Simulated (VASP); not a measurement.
# Mo2N (R-3m) in VASP: notebook

The runs below take Mo2N through single point, with PBEsol.

Program: VASP 6.6.1. These are calculated values, not measurements. Logs are shortened: lines on timing, memory, paths and dates and some standing lists are left out, and cuts for length are marked.

**1. The cell of the first run**

It takes space group R-3m (No. 166, trigonal). Conventional cell: a = 2.882 Å, b = 2.882 Å, c = 15.006 Å, α = 90.00°, β = 90.00°, γ = 120.00°. Mo (site symmetry 3m) has 3 N at 2.15 Å and 9 Mo at 2.83 to 2.88 Å within 2.9 Å. Within 2.9 Å of N (site symmetry -3m) lie 6 Mo at 2.15 Å and 6 N at 2.88 Å.

**2. Single point, PBEsol**

File INCAR:

```
SYSTEM = Mo2N
ALGO     = Normal         ! electronic algorithm
EDIFF    = 1E-7           ! SCF threshold, eV
ENCUT    = 520            ! plane-wave cutoff, eV
GGA      = PS             ! functional
ISIF     = 2              ! what is computed and relaxed
ISMEAR   = -1             ! smearing method
LASPH    = .True.         ! aspherical terms in the spheres
LCHARG   = .False.        ! write CHGCAR
LREAL    = .False.        ! projectors in reciprocal space
LWAVE    = .False.        ! write WAVECAR
NBANDS   = 24             ! bands
NELM     = 100            ! most SCF steps
PREC     = Accurate       ! precision mode
SIGMA    = 0.5            ! smearing width, eV
```

File KPOINTS:

```
k-points
0
Gamma
  18 18 18
  0 0 0
```

File POSCAR:

```
Mo2N
1.0
    1.4407811828      0.8318354038      5.0020960731
   -1.4407811828      0.8318354038      5.0020960731
    0.0000000000     -1.6636708075      5.0020960731
Mo N
2 1
Direct
    0.2428914800      0.2428914800      0.2428914800
    0.7571085200      0.7571085200      0.7571085200
    0.0000000000      0.0000000000      0.0000000000
```

Potentials or basis: VASP PAW PBE potentials, release 64 (Mo_sv, N).

Launch:

```console
$ cat potpaw_PBE.64/Mo_sv/POTCAR potpaw_PBE.64/N/POTCAR > POTCAR
$ mpirun -np 1 vasp_std > vasp.out
```

OUTCAR:

```text
SYSTEM = Mo2N
   EDIFF = 1E-7
   ENCUT = 520
   GGA = PS
   ISIF = 2
   ISMEAR = -1
   LASPH = .True.
   LREAL = .False.
   NELM = 100
   PREC = Accurate

 ion  position               nearest neighbor table
   1  0.243  0.243  0.243-   3 2.15   3 2.15   3 2.15   2 2.83   2 2.83   2 2.83   2 3.18   2 3.18
                             2 3.18
   2  0.757  0.757  0.757-   3 2.15   3 2.15   3 2.15   1 2.83   1 2.83   1 2.83   1 3.18   1 3.18
                             1 3.18
   3  0.000  0.000  0.000-   2 2.15   2 2.15   1 2.15   1 2.15   2 2.15   1 2.15

  LATTYP: Found a trigonal (rhomboedric) cell.
 ALAT       =     5.2715050678
 COS(alpha) =     0.8505978682

  Lattice vectors:

 A1 = (   1.4407811828,   0.8318354038,   5.0020960731)
 A2 = (  -1.4407811828,   0.8318354038,   5.0020960731)
 A3 = (   0.0000000000,  -1.6636708075,   5.0020960731)

Analysis of symmetry for initial positions (statically):
=====================================================================
 Subroutine PRICEL returns:
 Original cell was already a primitive cell.

 Routine SETGRP: Setting up the symmetry group for a
 trigonal (rhombohedral) supercell.

 Subroutine GETGRP returns: Found 12 space group operations
 (whereof 12 operations were pure point group operations)
 out of a pool of 12 trial point group operations.

The static configuration has the point symmetry D_3d.

Analysis of symmetry for dynamics (positions and initial velocities):
=====================================================================
 Subroutine PRICEL returns:
 Original cell was already a primitive cell.

 Routine SETGRP: Setting up the symmetry group for a
 trigonal (rhombohedral) supercell.

 Subroutine GETGRP returns: Found 12 space group operations
 (whereof 12 operations were pure point group operations)
 out of a pool of 12 trial point group operations.

The dynamic configuration has the point symmetry D_3d.

 Subroutine INISYM returns: Found 12 space group operations
 (whereof 12 operations are pure point group operations),
 and found     1 'primitive' translations

----------------------------------------------------------------------------------------

                                     Primitive cell

  volume of cell :      35.9699

  direct lattice vectors                    reciprocal lattice vectors
     1.440781183  0.831835404  5.002096073     0.347033960  0.200360150  0.066638731
    -1.440781183  0.831835404  5.002096073    -0.347033960  0.200360150  0.066638731
     0.000000000 -1.663670807  5.002096073     0.000000000 -0.400720301  0.066638731

  length of vectors
     5.271505068  5.271505068  5.271505068     0.406223436  0.406223436  0.406223436

  position of ions in fractional coordinates (direct lattice)
     0.242891480  0.242891480  0.242891480
     0.757108520  0.757108520  0.757108520
     0.000000000  0.000000000  0.000000000

  ion indices of the primitive-cell ions
   primitive index   ion index
                 1           1
                 2           2
                 3           3

----------------------------------------------------------------------------------------

 KPOINTS: k-points

Automatic generation of k-mesh.
 Grid dimensions read from file:
 generate k-points for:   18   18   18

 Generating k-lattice:

  Cartesian coordinates                     Fractional coordinates (reciprocal lattice)
     0.019279664  0.011131119  0.003702152     0.055555556 -0.000000000 -0.000000000
    -0.019279664  0.011131119  0.003702152    -0.000000000  0.055555556 -0.000000000
     0.000000000 -0.022262239  0.003702152     0.000000000  0.000000000  0.055555556

  Length of vectors
     0.022567969  0.022567969  0.022567969

  Shift w.r.t. Gamma in fractional coordinates (k-lattice)
     0.000000000  0.000000000  0.000000000

 Subroutine IBZKPT returns following result:
 ===========================================

 Found    580 irreducible k-points:

 Following reciprocal coordinates:
            Coordinates               Weight
  0.000000  0.000000  0.000000      1.000000
  0.055556 -0.000000  0.000000      6.000000
  0.111111 -0.000000  0.000000      6.000000
  0.166667 -0.000000 -0.000000      6.000000
  0.222222  0.000000  0.000000      6.000000
  0.277778 -0.000000  0.000000      6.000000
[... 16 lines left out ...]
 -0.277778  0.055556 -0.000000     12.000000
 -0.222222  0.055556  0.000000     12.000000
 [... further k-points ...]
   k-points           NKPTS =    580   k-points in BZ     NKDIM =    580   number of bands    NBANDS=     24
   number of dos      NEDOS =    301   number of ions     NIONS =      3
   total plane-waves  NPLWV =  64000
   dimension x,y,z NGX =    40 NGY =   40 NGZ =   40
   dimension x,y,z NGXF=    80 NGYF=   80 NGZF=   80
   ions per type =               2   1
   NGX,Y,Z   is equivalent  to a cutoff of  12.61, 12.61, 12.61 a.u.
   NGXF,Y,Z  is equivalent  to a cutoff of  25.23, 25.23, 25.23 a.u.
 SYSTEM =  Mo2N
   PREC   = accura    normal or accurate (medium, high low for compatibility)
   ISTART =      0    job   : 0-new  1-cont  2-samecut
   ICHARG =      2    charge: 1-file 2-atom 10-const
   ISPIN  =      1    spin polarized calculation?
   LNONCOLLINEAR =      F non collinear calculations
   LSORBIT =      F    spin-orbit coupling
   LASPH  =      T    aspherical Exc in radial PAW
   ENCUT  =  520.0 eV  38.22 Ry    6.18 a.u.   9.80  9.80  9.80*2*pi/ulx,y,z
   NELM   =    100;   NELMIN=  2; NELMDL= -5     # of ELM steps
   EDIFF  = 0.1E-06   stopping-criterion for ELM
   LREAL  =      F    real-space projection
   EDIFFG = 0.1E-05   stopping-criterion for IOM
   NSW    =      0    number of steps for IOM
   IBRION =     -1    ionic relax: 0-MD 1-quasi-New 2-CG
   NFREE  =      0    steps in history (QN), initial steepest desc. (CG)
   ISIF   =      2    stress and relaxation
   ISYM   =      2    0-nonsym 1-usesym 2-fastsym
   POTIM  = 0.5000    time-step for ionic-motion
   TEBEG  =    0.0;   TEEND  =   0.0 temperature during run
   PSTRESS=    0.0 pullay stress
   NELECT =      33.0000    total number of electrons
   NUPDOWN=      -1.0000    fix difference up-down
   EMIN   =  10.00;   EMAX   =-10.00  energy-range for DOS
   EFERMI =   0.00;   METHOD = LEGACY
   ISMEAR =    -1;   SIGMA  =   0.50  broadening in eV -4-tet -1-fermi 0-gaus
   EFERMI_NEDOS =   21; number of points for ismear=-14 and -15
   IALGO  =     38    algorithm
   IMIX   =      4    mixing-type and parameters
     AMIX     =   0.40;   BMIX     =  1.00
     AMIX_MAG =   1.60;   BMIX_MAG =  1.00
  volume/ion in A,a.u.               =      11.99        80.91
  Fermi-wavevector in a.u.,A,eV,Ry     =   1.590743  3.006068 34.429025  2.530462
  Thomas-Fermi vector in A             =   2.689390
   LORBIT       =      0    0 simple, 1 ext, 2 COOP (PROOUT), +10 PAW based schemes
   GGA     = PS    functional components
   LHFCALC =     F    Hartree Fock is set to
   AEXX    =    0.0000 exact exchange contribution
   IVDW    =     0    specifies the selected vdW correction
   LEPSILON=     F    determine dielectric tensor
   LRPA    =     F    only Hartree local field effects (RPA)
 non-spin polarized calculation
  energy-cutoff  :      520.00
  volume of cell :       35.97
 maximum number of plane-waves:       994
   NGX = 19   NGY = 19   NGZ = 19

 number of electron      33.0000000 magnetization

 Free energy of the ion-electron system (eV)
  ---------------------------------------------------
  ext. energy  EPLUGINS =         0.00000000
  ---------------------------------------------------
  free energy    TOTEN  =       -34.02608162 eV

  energy without entropy =      -32.42220908  energy(sigma->0) =      -33.22414535

 E-fermi :  12.6300     XC(G=0): -13.7212

 val. band max:       12.6291124684   @ k =  -0.3889   0.4444   0.2778
 cond. band min:      12.6306980422   @ k =   0.1111   0.1111   0.0556
 fundamental gap:      0.0015855737
 Fermi energy:        12.6300398105

 k-point     1 :       0.0000    0.0000    0.0000
  band No.  band energies     occupation
      1     -48.7218      2.00000
      2     -48.5786      2.00000
      3     -23.3485      2.00000
      4     -22.3827      2.00000
      5     -22.3686      2.00000
      6     -22.3686      2.00000
[... 16 lines left out ...]
     23      16.3071      0.00128
     24      19.3269      0.00000

 k-point     2 :       0.0556   -0.0000    0.0000
  band No.  band energies     occupation
      1     -48.7170      2.00000
      2     -48.5759      2.00000
      3     -23.3364      2.00000
      4     -22.4188      2.00000
      5     -22.3749      2.00000
      6     -22.3625      2.00000
[... 16 lines left out ...]
     23      16.3553      0.00116
     24      19.6579      0.00000

 k-point     3 :       0.1111   -0.0000    0.0000
  band No.  band energies     occupation
      1     -48.7031      2.00000
      2     -48.5681      2.00000
      3     -23.3011      2.00000
      4     -22.5010      2.00000
      5     -22.3929      2.00000
      6     -22.3813      2.00000
[... 16 lines left out ...]
     23      16.5048      0.00086
     24      20.4690      0.00000

 k-point     4 :       0.1667   -0.0000   -0.0000
  band No.  band energies     occupation
      1     -48.6813      2.00000
      2     -48.5564      2.00000
      3     -23.2450      2.00000
      4     -22.6204      2.00000
      5     -22.5115      2.00000
      6     -22.4205      2.00000
[... 16 lines left out ...]
     23      16.7495      0.00053
     24      21.4770      0.00000

 k-point     5 :       0.2222    0.0000    0.0000
  band No.  band energies     occupation
      1     -48.6539      2.00000
      2     -48.5427      2.00000
      3     -23.1725      2.00000
      4     -22.7635      2.00000
      5     -22.6683      2.00000
      6     -22.4539      2.00000
[... 451 lines left out ...]
 k-point    22 :      -0.3333    0.0556   -0.0000
  band No.  band energies     occupation
      1     -48.5785      2.00000
      2     -48.5120      2.00000
      3     -23.1085      2.00000
      4     -23.0776      2.00000
      5     -22.9201      2.00000
      6     -22.5604      2.00000
[... 16 lines left out ...]
     23      17.8973      0.00005
     24      22.4241      0.00000

 k-point    23 :      -0.2778    0.0556   -0.0000
  band No.  band energies     occupation
      1     -48.6071      2.00000
      2     -48.5210      2.00000
      3     -23.0596      2.00000
      4     -22.9801      2.00000
      5     -22.9028      2.00000
      6     -22.5252      2.00000
[... 16 lines left out ...]
     23      17.5447      0.00011
     24      22.5469      0.00000

 k-point    24 :      -0.2222    0.0556    0.0000
  band No.  band energies     occupation
      1     -48.6373      2.00000
      2     -48.5336      2.00000
      3     -23.1335      2.00000
      4     -22.8393      2.00000
      5     -22.7619      2.00000
      6     -22.4867      2.00000
[... 16 lines left out ...]
     23      17.2693      0.00019
     24      22.6271      0.00000

 [... further k-points ...]
[... 5 lines left out ...]
  --------------------------------------------------------------------------------------
  -------------------------------------------------------------------------------------
  Total       -0.0352466     -0.0352466     -1.2578462      0.0000000     -0.0000000      0.0000000
  in kB       -1.5699597     -1.5699597    -56.0272664      0.0000000     -0.0000000      0.0000000
  external PRESSURE =     -19.7223953 kB  Pullay stress =       0.0000000 kB

 VOLUME and BASIS-vectors are now :
 -----------------------------------------------------------------------------
  energy-cutoff  :      520.00
  volume of cell :       35.97
      direct lattice vectors                 reciprocal lattice vectors
     1.440781183  0.831835404  5.002096073     0.347033960  0.200360150  0.066638731
    -1.440781183  0.831835404  5.002096073    -0.347033960  0.200360150  0.066638731
     0.000000000 -1.663670807  5.002096073     0.000000000 -0.400720301  0.066638731

 POSITION                                       TOTAL-FORCE (eV/Angst)
 -----------------------------------------------------------------------------------
      0.00000      0.00000      3.64490         0.000000      0.000000      0.101386
      0.00000      0.00000     11.36139         0.000000     -0.000000     -0.101386
      0.00000      0.00000      0.00000         0.000000     -0.000000     -0.000000
 -----------------------------------------------------------------------------------
    total drift:                                0.000000     -0.000000      0.000000

  FREE ENERGIE OF THE ION-ELECTRON SYSTEM (eV)
  ---------------------------------------------------
  free  energy   TOTEN  =       -34.0260816165 eV

  energy  without entropy=      -32.4222090784  energy(sigma->0) =      -33.22414535
```

Wall time 32 min (1 thread of Intel Xeon 8259CL, shared host); peak memory 0.58 GiB.

Results:

```yaml
Free_energy: -34.0261 eV
Pressure: -2.0 GPa
Largest_force: 0.101 eV/Å
Band_gap_on_the_k_mesh: zero (an odd number of electrons rules out a gap without spin polarisation)
```

Forces on the atoms (eV/Å):
```
Mo   0.000  0.000  0.101
Mo   0.000  0.000 -0.101
N    0.000  0.000  0.000
```

Caveat: the stress differs along the axes, from -6 to -0 GPa; so wide a smearing shifts energies and pressures; the PAW data sets were made with another functional, which shifts forces and pressure a little.

[end of part 1 of 2]
